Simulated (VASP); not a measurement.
# Cr3As (I4/mmm) in VASP: single point with PBEsol

Aim: the single point of Cr3As with PBEsol.

All numbers are computed with VASP 6.6.1; they aren't measurements. Logs are shortened: lines on timing, memory, paths and dates and some standing lists are left out, and cuts for length are marked.

### 1 The cell of the first run

Symmetry: I4/mmm, No. 139, tetragonal system. Conventional cell: a = 3.517 Å, b = 3.517 Å, c = 8.289 Å, α = 90.00°, β = 90.00°, γ = 90.00°. As (site symmetry 4/mmm) has 12 Cr at 2.49 to 2.72 Å within 3.3 Å. Within 3.3 Å of Cr (site symmetry 4/mmm) lie 4 As at 2.49 Å and 8 Cr at 2.72 Å. Cr (site symmetry -4m2) has 8 Cr at 2.49 to 2.72 Å and 4 As at 2.72 Å within 3.3 Å.

### 2 Single point, PBEsol, collinear spin, ferromagnetic start (12.82 Å³/atom)

INCAR reads:

```
SYSTEM = Cr3As
ALGO     = Fast           ! electronic algorithm
EDIFF    = 1E-6           ! SCF threshold, eV
ENCUT    = 520            ! plane-wave cutoff, eV
GGA      = PS             ! functional
ISIF     = 2              ! what is computed and relaxed
ISMEAR   = -1             ! smearing method
ISPIN    = 2              ! spin polarisation
LASPH    = .True.         ! aspherical terms in the spheres
LCHARG   = .False.        ! write CHGCAR
LMAXMIX  = 4              ! l up to which the mixer works
LORBIT   = 11             ! projections on sites
LREAL    = .False.        ! projectors in reciprocal space
LWAVE    = .False.        ! write WAVECAR
MAGMOM   = 0 3 3 3        ! initial moments
NBANDS   = 32             ! bands
NELM     = 150            ! most SCF steps
PREC     = Accurate       ! precision mode
SIGMA    = 0.05           ! smearing width, eV
```

KPOINTS reads:

```
k-points
0
Gamma
  11 11 11
  0 0 0
```

POSCAR reads:

```
Cr3As
1.0
   -1.7585620536      1.7585620536      4.1444805152
    1.7585620536     -1.7585620536      4.1444805152
    1.7585620536      1.7585620536     -4.1444805152
As Cr
1 3
Direct
    0.0000000000      0.0000000000      0.0000000000
    0.5000000000      0.5000000000      0.0000000000
    0.2500000000      0.7500000000      0.5000000000
    0.7500000000      0.2500000000      0.5000000000
```

Potentials or basis: VASP PAW PBE potentials, release 64 (As, Cr_pv).

Run with:

```sh
$ cat potpaw_PBE.64/As/POTCAR potpaw_PBE.64/Cr_pv/POTCAR > POTCAR
$ mpirun -np 1 vasp_std > vasp.out
```

OUTCAR:

```text
SYSTEM = Cr3As
   EDIFF = 1E-6
   ENCUT = 520
   GGA = PS
   ISIF = 2
   ISMEAR = -1
   ISPIN = 2
   LASPH = .True.
   LORBIT = 11
   LREAL = .False.
   NELM = 150
   PREC = Accurate

 ion  position               nearest neighbor table
   1  0.000  0.000  0.000-   2 2.49   2 2.49   2 2.49   2 2.49   4 2.72   3 2.72   4 2.72   3 2.72
                             4 2.72   4 2.72   3 2.72   3 2.72
   2  0.500  0.500  0.000-   1 2.49   1 2.49   1 2.49   1 2.49   4 2.72   3 2.72   4 2.72   4 2.72
                             3 2.72   3 2.72   4 2.72   3 2.72
   3  0.250  0.750  0.500-   4 2.49   4 2.49   4 2.49   4 2.49   2 2.72   1 2.72   2 2.72   2 2.72
                             1 2.72   1 2.72   2 2.72   1 2.72
   4  0.750  0.250  0.500-   3 2.49   3 2.49   3 2.49   3 2.49   2 2.72   1 2.72   2 2.72   1 2.72
                             2 2.72   2 2.72   1 2.72   1 2.72

  LATTYP: Found a body centered tetragonal cell.
 ALAT       =     3.5171241072
 C/A-ratio  =     2.3567439697

  Lattice vectors:

 A1 = (  -1.7585620536,   1.7585620536,   4.1444805152)
 A2 = (   1.7585620536,  -1.7585620536,   4.1444805152)
 A3 = (   1.7585620536,   1.7585620536,  -4.1444805152)

Analysis of symmetry for initial positions (statically):
=====================================================================
 Subroutine PRICEL returns:
 Original cell was already a primitive cell.

 Routine SETGRP: Setting up the symmetry group for a
 body centered tetragonal supercell.

 Subroutine GETGRP returns: Found 16 space group operations
 (whereof 16 operations were pure point group operations)
 out of a pool of 16 trial point group operations.

The static configuration has the point symmetry D_4h.

Analysis of symmetry for dynamics (positions and initial velocities):
=====================================================================
 Subroutine PRICEL returns:
 Original cell was already a primitive cell.

 Routine SETGRP: Setting up the symmetry group for a
 body centered tetragonal supercell.

 Subroutine GETGRP returns: Found 16 space group operations
 (whereof 16 operations were pure point group operations)
 out of a pool of 16 trial point group operations.

The dynamic configuration has the point symmetry D_4h.

Analysis of structural, dynamic, and magnetic symmetry:
=====================================================================
 Subroutine PRICEL returns:
 Original cell was already a primitive cell.

 Routine SETGRP: Setting up the symmetry group for a
 body centered tetragonal supercell.

 Subroutine GETGRP returns: Found 16 space group operations
 (whereof 16 operations were pure point group operations)
 out of a pool of 16 trial point group operations.

The overall configuration has the point symmetry D_4h.

 Subroutine INISYM returns: Found 16 space group operations
 (whereof 16 operations are pure point group operations),
 and found     1 'primitive' translations

----------------------------------------------------------------------------------------

                                     Primitive cell

  volume of cell :      51.2679

  direct lattice vectors                    reciprocal lattice vectors
    -1.758562054  1.758562054  4.144480515     0.000000000  0.284323205  0.120642382
     1.758562054 -1.758562054  4.144480515     0.284323205  0.000000000  0.120642382
     1.758562054  1.758562054 -4.144480515     0.284323205  0.284323205  0.000000000

  length of vectors
     4.833404570  4.833404570  4.833404570     0.308859627  0.308859627  0.402093733

  position of ions in fractional coordinates (direct lattice)
     0.000000000  0.000000000  0.000000000
     0.500000000  0.500000000  0.000000000
     0.250000000  0.750000000  0.500000000
     0.750000000  0.250000000  0.500000000

  ion indices of the primitive-cell ions
   primitive index   ion index
                 1           1
                 2           2
                 3           3
                 4           4

----------------------------------------------------------------------------------------

 KPOINTS: k-points

Automatic generation of k-mesh.
 Grid dimensions read from file:
 generate k-points for:   11   11   11

 Generating k-lattice:

  Cartesian coordinates                     Fractional coordinates (reciprocal lattice)
     0.000000000  0.025847564  0.010967489     0.090909091  0.000000000  0.000000000
     0.025847564  0.000000000  0.010967489     0.000000000  0.090909091  0.000000000
     0.025847564  0.025847564  0.000000000     0.000000000  0.000000000  0.090909091

  Length of vectors
     0.028078148  0.028078148  0.036553976

  Shift w.r.t. Gamma in fractional coordinates (k-lattice)
     0.000000000  0.000000000  0.000000000

 Subroutine IBZKPT returns following result:
 ===========================================

 Found    126 irreducible k-points:

 Following reciprocal coordinates:
            Coordinates               Weight
  0.000000  0.000000  0.000000      1.000000
  0.090909  0.000000 -0.000000      8.000000
  0.181818  0.000000 -0.000000      8.000000
  0.272727  0.000000  0.000000      8.000000
  0.363636  0.000000  0.000000      8.000000
  0.454545  0.000000 -0.000000      8.000000
[... 16 lines left out ...]
 -0.272727  0.181818 -0.000000     16.000000
 -0.181818  0.181818  0.000000      4.000000
 [... further k-points ...]
   k-points           NKPTS =    126   k-points in BZ     NKDIM =    126   number of bands    NBANDS=     32
   number of dos      NEDOS =    301   number of ions     NIONS =      4
   total plane-waves  NPLWV =  46656
   dimension x,y,z NGX =    36 NGY =   36 NGZ =   36
   dimension x,y,z NGXF=    72 NGYF=   72 NGZF=   72
   ions per type =               1   3
   NGX,Y,Z   is equivalent  to a cutoff of  12.38, 12.38, 12.38 a.u.
   NGXF,Y,Z  is equivalent  to a cutoff of  24.76, 24.76, 24.76 a.u.
 SYSTEM =  Cr3As
   PREC   = accura    normal or accurate (medium, high low for compatibility)
   ISTART =      0    job   : 0-new  1-cont  2-samecut
   ICHARG =      2    charge: 1-file 2-atom 10-const
   ISPIN  =      2    spin polarized calculation?
   LNONCOLLINEAR =      F non collinear calculations
   LSORBIT =      F    spin-orbit coupling
   LASPH  =      T    aspherical Exc in radial PAW
   ENCUT  =  520.0 eV  38.22 Ry    6.18 a.u.   8.99  8.99  8.99*2*pi/ulx,y,z
   NELM   =    150;   NELMIN=  2; NELMDL= -5     # of ELM steps
   EDIFF  = 0.1E-05   stopping-criterion for ELM
   LREAL  =      F    real-space projection
   EDIFFG = 0.1E-04   stopping-criterion for IOM
   NSW    =      0    number of steps for IOM
   IBRION =     -1    ionic relax: 0-MD 1-quasi-New 2-CG
   NFREE  =      0    steps in history (QN), initial steepest desc. (CG)
   ISIF   =      2    stress and relaxation
   ISYM   =      2    0-nonsym 1-usesym 2-fastsym
   POTIM  = 0.5000    time-step for ionic-motion
   TEBEG  =    0.0;   TEEND  =   0.0 temperature during run
   PSTRESS=    0.0 pullay stress
   NELECT =      41.0000    total number of electrons
   NUPDOWN=      -1.0000    fix difference up-down
   EMIN   =  10.00;   EMAX   =-10.00  energy-range for DOS
   EFERMI =   0.00;   METHOD = LEGACY
   ISMEAR =    -1;   SIGMA  =   0.05  broadening in eV -4-tet -1-fermi 0-gaus
   EFERMI_NEDOS =   21; number of points for ismear=-14 and -15
   IALGO  =     68    algorithm
   IMIX   =      4    mixing-type and parameters
     AMIX     =   0.40;   BMIX     =  1.00
     AMIX_MAG =   1.60;   BMIX_MAG =  1.00
  volume/ion in A,a.u.               =      12.82        86.49
  Fermi-wavevector in a.u.,A,eV,Ry     =   1.519571  2.871573 31.417152  2.309096
  Thomas-Fermi vector in A             =   2.628539
   LORBIT       =     11    0 simple, 1 ext, 2 COOP (PROOUT), +10 PAW based schemes
   GGA     = PS    functional components
   LHFCALC =     F    Hartree Fock is set to
   AEXX    =    0.0000 exact exchange contribution
   IVDW    =     0    specifies the selected vdW correction
   LEPSILON=     F    determine dielectric tensor
   LRPA    =     F    only Hartree local field effects (RPA)
 spin polarized calculation
 RMM-DIIS sequential band-by-band and
  energy-cutoff  :      520.00
  volume of cell :       51.27
 maximum number of plane-waves:      1411
   NGX = 17   NGY = 17   NGZ = 17

 number of electron      41.0000015 magnetization       0.8993825

 Free energy of the ion-electron system (eV)
  ---------------------------------------------------
  ext. energy  EPLUGINS =         0.00000000
  ---------------------------------------------------
  free energy    TOTEN  =       -35.36216068 eV

  energy without entropy =      -35.33022369  energy(sigma->0) =      -35.34619219

 E-fermi :  10.1171     XC(G=0): -13.0479

 val. band max:       10.1146906449   @ k =  -0.0909  -0.0909   0.0909
 cond. band min:      10.1225266118   @ k =  -0.1818   0.4545   0.0909
 fundamental gap:      0.0078359669
 Fermi energy:        10.1170734038

 spin component 1

 k-point     1 :       0.0000    0.0000    0.0000
  band No.  band energies     occupation
      1     -33.2858      1.00000
      2     -33.2858      1.00000
      3     -33.2041      1.00000
      4     -32.9266      1.00000
      5     -32.9266      1.00000
      6     -32.6744      1.00000
[... 829 lines left out ...]
     31      16.9450      0.00000
     32      18.1340      0.00000

 [... further k-points ...]

 spin component 2

 k-point     1 :       0.0000    0.0000    0.0000
  band No.  band energies     occupation
      1     -33.1285      1.00000
      2     -33.1285      1.00000
      3     -33.0362      1.00000
      4     -32.8659      1.00000
      5     -32.6177      1.00000
      6     -32.6177      1.00000
[... 829 lines left out ...]
     31      17.0586      0.00000
     32      18.3884      0.00000

 [... further k-points ...]

------------------------ aborting loop because EDIFF is reached ----------------------------------------

  FORCE on cell =-STRESS in cart. coord.  units (eV):
  Direction    XX          YY          ZZ          XY          YZ          ZX
  --------------------------------------------------------------------------------------
  -------------------------------------------------------------------------------------
  Total       -4.7883794     -4.7883794     -4.8196641      0.0000000      0.0000000     -0.0000000
  in kB     -149.6420482   -149.6420482   -150.6197301      0.0000000      0.0000000     -0.0000000
  external PRESSURE =    -149.9679421 kB  Pullay stress =       0.0000000 kB

 VOLUME and BASIS-vectors are now :
 -----------------------------------------------------------------------------
  energy-cutoff  :      520.00
  volume of cell :       51.27
      direct lattice vectors                 reciprocal lattice vectors
    -1.758562054  1.758562054  4.144480515     0.000000000  0.284323205  0.120642382
     1.758562054 -1.758562054  4.144480515     0.284323205  0.000000000  0.120642382
     1.758562054  1.758562054 -4.144480515     0.284323205  0.284323205  0.000000000

 POSITION                                       TOTAL-FORCE (eV/Angst)
 -----------------------------------------------------------------------------------
      0.00000      0.00000      0.00000        -0.000000      0.000000      0.000000
      0.00000      0.00000      4.14448        -0.000000      0.000000      0.000000
      1.75856      0.00000      2.07224        -0.000000      0.000000     -0.000000
      0.00000      1.75856      2.07224         0.000000     -0.000000     -0.000000
 -----------------------------------------------------------------------------------
    total drift:                               -0.000000      0.000000      0.000000

  FREE ENERGIE OF THE ION-ELECTRON SYSTEM (eV)
  ---------------------------------------------------
  free  energy   TOTEN  =       -35.3621606834 eV

  energy  without entropy=      -35.3302236885  energy(sigma->0) =      -35.34619219

 total charge

# of ion       s       p       d       tot
------------------------------------------
    1        1.169   1.556   0.120   2.846
    2        0.322   6.323   4.298  10.943
    3        0.345   6.300   4.255  10.901
    4        0.345   6.300   4.255  10.901
--------------------------------------------------
tot          2.182  20.480  12.928  35.590

 magnetization (x)

# of ion       s       p       d       tot
------------------------------------------
    1       -0.010  -0.018   0.005  -0.023
    2        0.017   0.019   1.289   1.325
    3       -0.007  -0.005  -0.208  -0.219
    4       -0.007  -0.005  -0.208  -0.219
--------------------------------------------------
tot         -0.006  -0.009   0.878   0.863
```

Wall time 21 min (1 thread of Intel Xeon 8259CL, shared host); peak memory 0.46 GiB.

Results:

```yaml
Free_energy: -35.3622 eV
Pressure: -15.0 GPa
Net_moment: 0.90 μB per cell
Site_moments: As -0.02; Cr +1.32, -0.22 (each value once) μB
Valence_electrons_inside_the_program's_atomic_spheres: As 2.85; Cr 10.94, 10.90 (each value once)
```

Caveat: the cell stands under tension; the PAW data sets were made with another functional, which shifts forces and pressure a little.
